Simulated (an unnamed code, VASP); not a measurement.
## Cross-check of ZnSe (Stilleite) between VASP and the unnamed code

Aim: how closely do two programs agree when they are given the same cell, functional and k mesh? The cell is taken from a series of runs on this material, whose earlier steps may have relaxed, scaled, displaced or heated it; both programs get it as it stands.

Method: plane waves, with VASP 6.6.1 beside it; PBE, in the unnamed code.

**1. The starting structure**

It takes space group F-43m (No. 216, cubic). Conventional cell: a = 5.845 Å, b = 5.845 Å, c = 5.845 Å, α = 90.00°, β = 90.00°, γ = 90.00°. Nearest to Zn lie 4 Se at 2.53 Å. Se has 4 Zn at 2.53 Å nearest. Farther neighbours and most contacts between anions are not listed.

Structure file:

```
Zn Se
1.0
     0.00000    2.92253    2.92253
     2.92253    0.00000    2.92253
     2.92253    2.92253    0.00000
Zn Se
1 1
Direct
  0.00000 0.00000 0.00000
  0.75000 0.75000 0.75000
```

**2. VASP: single point, PBE**

A single point takes one fixed geometry, so differences don't come from the geometry; what else differs is listed under the comparison.

Lines of VASP's logs that name or quote its potential files are left out.

INCAR reads:

```
SYSTEM = ZnSe
PREC = Accurate
ENCUT = 500
EDIFF = 1E-06
NELM = 120
ISMEAR = 0
SIGMA = 0.02
LREAL = .FALSE.
ALGO = Normal
GGA = PE
NBANDS = 15
LORBIT = 11
LWAVE = .FALSE.
LCHARG = .FALSE.
ISIF = 2
LASPH = .TRUE.
GGA_COMPAT = .FALSE.
EFERMI = MIDGAP
```

POSCAR reads:

```
ZnSe
1.0
    0.0000000000      2.9225310182      2.9225310182
    2.9225310182      0.0000000000      2.9225310182
    2.9225310182      2.9225310182      0.0000000000
Zn Se
1 1
Direct
    0.0000000000      0.0000000000      0.0000000000
    0.7500000000      0.7500000000      0.7500000000
```

KPOINTS reads:

```
Automatic mesh
0
Gamma
12 12 12
0 0 0
```

Potentials, in the order of the species: Zn and Se (PBE family, release 64).

Started as:

```console
$ mpirun -np 1 vasp_std
```

Numbers of over 12 decimals in the logs are rounded to 6 here.

Log:

```text
[banner, memory and clock lines left out]
running    1 mpi-ranks, on    1 nodes
 distrk:  each k-point on    1 cores,    1 groups
 distr:  one band on    1 cores,    1 groups

 POSCAR found type information on POSCAR ZnSe
 POSCAR found :  2 types and       2 ions
 LDA part: xc-table for (Slater+PW92), standard interpolation
 POSCAR, INCAR and KPOINTS ok, starting setup
 FFT: planning ... GRIDC
 FFT: planning ... GRID_SOFT
 FFT: planning ... GRID
 WAVECAR not read
 entering main loop
       N       E                     dE             d eps       ncg     rms          rms(c)
DAV:   1     0.858586103761E+02    0.85859E+02   -0.85892E+03  2160   0.129E+03
DAV:   2    -0.621550441150E+00   -0.86480E+02   -0.81580E+02  2356   0.252E+02
DAV:   3    -0.625662831136E+01   -0.56351E+01   -0.56113E+01  2685   0.638E+01
DAV:   4    -0.630467346640E+01   -0.48045E-01   -0.48039E-01  2538   0.635E+00
DAV:   5    -0.630491359621E+01   -0.24013E-03   -0.24013E-03  2818   0.413E-01    0.405E+00
DAV:   6    -0.602593716103E+01    0.27898E+00   -0.57855E-01  3214   0.234E+01    0.314E+00
DAV:   7    -0.600906259055E+01    0.16875E-01   -0.14898E-01  2384   0.353E+00    0.135E+00
DAV:   8    -0.600902431291E+01    0.38278E-04   -0.42865E-03  2595   0.586E-01    0.407E-01
DAV:   9    -0.600933167681E+01   -0.30736E-03   -0.99422E-04  2489   0.245E-01    0.694E-02
DAV:  10    -0.600942597158E+01   -0.94295E-04   -0.11906E-04  2615   0.916E-02    0.146E-02
DAV:  11    -0.600944041891E+01   -0.14447E-04   -0.25557E-05  2448   0.444E-02    0.531E-03
DAV:  12    -0.600944176707E+01   -0.13482E-05   -0.28155E-06  2699   0.175E-02    0.345E-03
DAV:  13    -0.600944188647E+01   -0.11940E-06   -0.72144E-07  1915   0.792E-03
   1 F= -.60094419E+01 E0= -.60094419E+01  d E =0.000000E+00
```

OUTCAR, selected parts (step 2):

```text
ion  position               nearest neighbor table
   1  0.000  0.000  0.000-   2 2.53   2 2.53   2 2.53   2 2.53
   2  0.750  0.750  0.750-   1 2.53   1 2.53   1 2.53   1 2.53

  LATTYP: Found a face centered cubic cell.
 ALAT       =     5.8450620364

 Subroutine GETGRP returns: Found 24 space group operations
 (whereof 24 operations were pure point group operations)

The static configuration has the point symmetry T_d .

 Found     72 irreducible k-points:

   k-points           NKPTS =     72   k-points in BZ     NKDIM =     72   number of bands    NBANDS=     15

   dimension x,y,z NGX =    30 NGY =   30 NGZ =   30
   dimension x,y,z NGXF=    60 NGYF=   60 NGZF=   60

   ENCUT  =  500.0 eV  36.75 Ry    6.06 a.u.   7.54  7.54  7.54*2*pi/ulx,y,z

   NELECT =      18.0000    total number of electrons

 k-points in reciprocal lattice and weights: Automatic mesh
   0.00000000  0.00000000  0.00000000       0.001
   0.08333333  0.00000000  0.00000000       0.005
   0.16666667  0.00000000  0.00000000       0.005
   0.25000000  0.00000000  0.00000000       0.005
   0.33333333  0.00000000  0.00000000       0.005
   0.41666667  0.00000000  0.00000000       0.005
   0.50000000  0.00000000  0.00000000       0.002
   0.08333333  0.08333333  0.00000000       0.003
   0.16666667  0.08333333  0.00000000       0.014
[...]
-0.33333333  0.50000000  0.16666667       0.007
  -0.25000000  0.50000000  0.25000000       0.003

 average (electrostatic) potential at core
       1 -37.6568       2 -56.5478

 E-fermi :   1.3287

 k-point     1 :       0.0000    0.0000    0.0000
  band No.  band energies     occupation
    ...
      5      -5.0974      2.00000
      6      -5.0974      2.00000
      7       0.8630      2.00000
      8       0.8630      2.00000
      9       0.8630      2.00000
     10       1.7944      0.00000
     11       6.6788      0.00000
     12       6.6788      0.00000
     13       6.6788      0.00000
     14      10.4360      0.00000
    ...

 k-point     2 :       0.0833    0.0000    0.0000
  band No.  band energies     occupation
    ...
      5      -5.0979      2.00000
      6      -5.0979      2.00000
      7       0.1258      2.00000
      8       0.8034      2.00000
      9       0.8034      2.00000
     10       2.4267      0.00000
     11       6.5897      0.00000
     12       6.7860      0.00000
     13       6.7860      0.00000
     14      10.8701      0.00000
    ...

 k-point     3 :       0.1667    0.0000    0.0000
  band No.  band energies     occupation
    ...
      5      -5.0985      2.00000
      6      -5.0985      2.00000
      7      -0.9362      2.00000
      8       0.6501      2.00000
      9       0.6501      2.00000
     10       3.0969      0.00000
     11       6.6350      0.00000
     12       7.0364      0.00000
     13       7.0364      0.00000
     14      11.2170      0.00000
    ...

  Total       -0.8479038     -0.8479038     -0.8479038      0.0000000     -0.0000000     -0.0000000
  in kB      -27.2113300    -27.2113300    -27.2113300      0.0000000     -0.0000000     -0.0000000
  external PRESSURE =     -27.2113300 kB  Pullay stress =       0.0000000 kB

  energy-cutoff  :      500.00
  volume of cell :       49.92
      direct lattice vectors                 reciprocal lattice vectors
     0.000000000  2.922531018  2.922531018    -0.171084583  0.171084583  0.171084583
     2.922531018  0.000000000  2.922531018     0.171084583 -0.171084583  0.171084583
     2.922531018  2.922531018  0.000000000     0.171084583  0.171084583 -0.171084583

 POSITION                                       TOTAL-FORCE (eV/Angst)
 -----------------------------------------------------------------------------------
      0.00000      0.00000      0.00000         0.000000      0.000000      0.000000
      4.38380      4.38380      4.38380        -0.000000     -0.000000     -0.000000
 -----------------------------------------------------------------------------------
    total drift:                               -0.000000     -0.000000     -0.000001

  FREE ENERGIE OF THE ION-ELECTRON SYSTEM (eV)
  ---------------------------------------------------
  free  energy   TOTEN  =        -6.0094418865 eV

  energy  without entropy=       -6.0094418865  energy(sigma->0) =       -6.00944189

 total charge
# of ion       s       p       d       tot
------------------------------------------
    1        0.516   0.380   9.779  10.675
    2        1.441   2.378   0.023   3.841
--------------------------------------------------
tot          1.957   2.757   9.802  14.517

[... 3 further parts left out ...]
```

The run ends at a pressure of -2.72 GPa.

**3. The unnamed code: single point, PBE**

The unnamed code runs on its PAW soft_1 files.

The same cell, functional, mesh and smearing now go to the unnamed code, which takes its cutoff from its data sets.

input.yaml reads:

```yaml
crystal:
  lattice:
    - [0.0, 2.9225310182, 2.9225310182]
    - [2.9225310182, 0.0, 2.9225310182]
    - [2.9225310182, 2.9225310182, 0.0]
  atoms:
    - { symbol: Zn, position: [0.0, 0.0, 0.0] }
    - { symbol: Se, position: [0.75, 0.75, 0.75] }
kpoints:
  mp_grid: { grid: [12, 12, 12] }
hamiltonian:
  xc: pbe
  pseudopotentials: { kind: paw, paw: { folder: soft_1 } }
scf:
  occupations: { method: gaussian, width: 0.02 }
output:
  forces: true
  stress: true
  eigenvalues: true
```

Started as:

```console
$ dft run input.yaml --threads 4 --pin off --max-ram 10240MiB --backend cpu --events-out ev --progress --plain --runs-dir out
```

Log:

```text
Engine: dft, x86_64-unknown-linux-gnu
Pseudopotentials: kind: paw
Pseudopotential: Zn, paw, valence charge 12, recommended cutoff 420 eV (normal), soft_1/Zn.paw
Pseudopotential: Se, paw, valence charge 16, recommended cutoff 420 eV (normal), soft_1/Se.paw
Functional definition: PBE
  parameter kappa = 0.804
  parameter beta = 0.066725
  exchange = pbe_x(kappa = kappa, mu = beta*pi^2/3)
  correlation = pbe_c(beta = beta)
Crystal: 2 atoms, lattice volume = 49.924 Å³
Basis set: ecut = 420 eV, 941 PW (Γ), exchange–correlation on 60×60×60 points (8 copies of the dense FFT grid, shifted against one another)
Bands: 18, of which v1, the nominal top of the filled ones, is band 14 counted from 1 (13 counted from 0)
Symmetry: 24 space group operations
Space group: F-43m (ITA 216), of the structure as read, at distance tolerance 3.7e-5 Å
k-points: 72 of 1728 (time reversal used)
Non-local potential: Zn, projectors of the file, l = 0: 2, l = 1: 2, l = 2: 3, l = 3: 1
Non-local potential: Se, projectors of the file, l = 0: 2, l = 1: 2, l = 2: 3, l = 3: 1
PAW form: soft (Blöchl's): semilocal exchange-correlation on the pseudo side does not see the compensation charge
PAW one-centre angular grid: Zn, 590 points (default); XC on 64 Gauss nodes
PAW one-centre angular grid: Se, 590 points (default); XC on 64 Gauss nodes
Initial density: superposition of atomic densities (chi_scale 0.1, normalization cell, long waves kept (reshape's long-wave potential 0.00 eV rms))
Initial wavefunctions: pseudopotential atomic-orbital guess
Functional: x = pbe(κ = 0.804, μ = 0.219515), c = pbe(β = 0.066725)
SCF iter   1: F=—  HF=-8789.879872 eV  |F-HF|=—  |Δ(HF+E_count)|=         —  Δρ=6.03e-2  dr2=1.12e0  ethr=3.10e-3  ⟨swp⟩=6.2  Hψ=6925  notcnv=0
preconditioner: auto → none  [insulator: Δε(μ)=0.729 eV  Ē_g=12.378 eV  σ=0.020 eV  W_gap=1.00  n_scr=14 (ndim 8)  ℏωp=22.3 eV  f_vac=0.094  D(μ)=0.00/eV (n_scr^D=0)  ε∞_Penn≈4.2]
SCF iter   2: F=—  HF=-8789.620041 eV  |F-HF|=—  |Δ(HF+E_count)|=   2.60e-1  Δρ=2.43e-2  dr2=2.13e-1  ethr=3.10e-3  ⟨swp⟩=3.0  Hψ=3008  notcnv=0
SCF iter   3: F=—  HF=-8789.526960 eV  |F-HF|=—  |Δ(HF+E_count)|=   9.31e-2  Δρ=1.16e-2  dr2=3.59e-2  ethr=7.59e-4  ⟨swp⟩=2.2  Hψ=2755  notcnv=0
SCF iter   4: F=—  HF=-8789.521641 eV  |F-HF|=—  |Δ(HF+E_count)|=   5.32e-3  Δρ=2.77e-3  dr2=2.31e-3  ethr=1.28e-4  ⟨swp⟩=2.0  Hψ=2736  notcnv=0
SCF iter   5: F=—  HF=-8789.521737 eV  |F-HF|=—  |Δ(HF+E_count)|=   9.60e-5  Δρ=1.05e-3  dr2=3.46e-4  ethr=8.24e-6  ⟨swp⟩=2.0  Hψ=2247  notcnv=0
SCF iter   6: F=—  HF=-8789.521853 eV  |F-HF|=—  |Δ(HF+E_count)|=   1.16e-4  Δρ=9.13e-5  dr2=2.95e-6  ethr=1.24e-6  ⟨swp⟩=2.2  Hψ=2101  notcnv=0
SCF iter   7: F=—  HF=-8789.521853 eV  |F-HF|=—  |Δ(HF+E_count)|=   8.45e-8  Δρ=3.61e-5  dr2=5.13e-7  ethr=1.05e-8  ⟨swp⟩=2.0  Hψ=2304  notcnv=0
SCF iter   8: F=-8789.521853 eV  HF=-8789.521853 eV  |F-HF|=2.72e-8  |Δ(HF+E_count)|=   1.26e-7  Δρ=1.13e-5  dr2=3.48e-8  ethr=3.57e-10  ⟨swp⟩=6.0  Hψ=6648  notcnv=0
SCF 1 converged in 8 iterations: F = -8789.521853 eV  dr2 = 3.48e-8
  greatest PAW one-centre occupation: 1.000 electrons in one spin orbital (limit 2), on the Se atom at site 1 (counted from 0), in its partial waves of l = 2
SCF converged after 8 iterations
Free energy (F): -8789.521853 eV
Harris-Foulkes:  -8789.521853 eV  (|F-HF|=2.72e-8)
Internal energy: -8789.521853 eV  (E = F + TS)
E sigma→0 (E₀):  -8789.521853 eV
Fermi energy:    5.823426 eV
--- Per-component energies (eV) ---
  E_band       = -414.729468
  E_kinetic    = 255.846477
  E_local      = -4977.541859  (includes V_loc(G=0)·N_el)
  E_nonlocal   = 466.713734
  E_hartree    = 2294.752307
  E_xc         = -162.378006
  E_vxc        = -139.833834  (∫ρ·V_xc dr)
  E_paw        = -4028.581648  (= ΣΔE_a)
  E_vpaw       = -609.426439  (= ΣTr[D̂ρ^β])
  E_aug_tail   = -0.000609  (compensation charges beyond the density's cutoff)
  E_ewald      = -2638.332249
  E_smearing   = -0.000000  (= −TS)
  E_closure    = 0.000000  (closes the sum)
  Σ components = -8789.521853   (vs F -8789.521853, Δ=0.00e0)
--- Forces (eV/Å), atoms counted from 1 ---
  atom   1  Zn    -0.00000000     0.00000000    -0.00000000
  atom   2  Se     0.00000000    -0.00000000     0.00000000
  max |Σ_I F_I| component: 2.09e-16 eV/Å
--- Stress (GPa, compression-positive) ---
       -2.886511       0.000000      -0.000000
        0.000000      -2.886511       0.000000
       -0.000000       0.000000      -2.886511
  P = ⅓ Tr σ = -2.8865 GPa (-28.865 kbar)
--- Band table (eV; the first three rows and the last of 72) ---
  k-point 0: bands = [... 10 lower, -0.6011, 5.3586, 5.3586, 5.3586, 6.2878, 11.1814, 11.1814, 11.1814]
  k-point 1: bands = [... 10 lower, -0.6016, 4.6222, 5.2990, 5.2990, 6.9193, 11.0900, 11.2885, 11.2885]
  k-point 2: bands = [... 10 lower, -0.6023, 3.5610, 5.1457, 5.1457, 7.5894, 11.1307, 11.5387, 11.5387]
  k-point 71: bands = [... 10 lower, -0.3676, 1.1037, 2.9590, 3.1015, 10.4716, 10.8382, 12.1138, 13.0733]
```

Run time: 1.5 s. Hardware: 4 threads of AMD EPYC 7B13 (Zen 3), shared host; peak memory 0.44 GiB.

The column dr2 measures how far the density is from self-consistency, as an energy; F and HF (Harris–Foulkes) agree once it is small.

The run ends at a pressure of -2.89 GPa.

**4. Comparison**

Known differences besides the potentials themselves: the data sets hold 28 valence electrons in the unnamed code (on its PAW soft_1 files) and 18 in VASP; the cutoff is 420 eV in the unnamed code and 500 eV in VASP. Total energies have different zeros and are not compared.

Both answers:

| quantity | unnamed code | VASP | difference |
| --- | --- | --- | --- |
| pressure (GPa) | -2.89 | -2.72 | -0.17 |
| gap on the k mesh (eV) | 0.929 | 0.931 | -0.002 |

A gap on the mesh is an upper bound, since the band edges may lie between its points.

**5. What came out**

```yaml
difference_in_gap_on_the_k_mesh_single_point_pbe: -0.0022 eV
```

What this shows: The difference in gap on the k mesh is -0.0022 eV (single point, PBE), within the 0.08 eV picked in this series as the mark of a large difference. The data sets hold unlike numbers of valence electrons (28 in the unnamed code and 18 in VASP), so part of the differences may come from the potentials. Such differences can come from data sets, numerical settings and the points named under the comparisons, not from the functional's error against experiment.

[Lines on the potential files, build, host, timing and source positions are cut from VASP's logs without a mark.]

[Logs are printed without paths, hosts, clocks, repeated set-up lines and the standing remarks that a program may print on its own settings, such as how far it seeks lower states.]

[Hosts, paths, dates, database ids (printed as entryN), source tags and the programs' standing remarks are cut or masked in the printed files.]

[VASP runs that did not converge can be left out without a line of their own.]
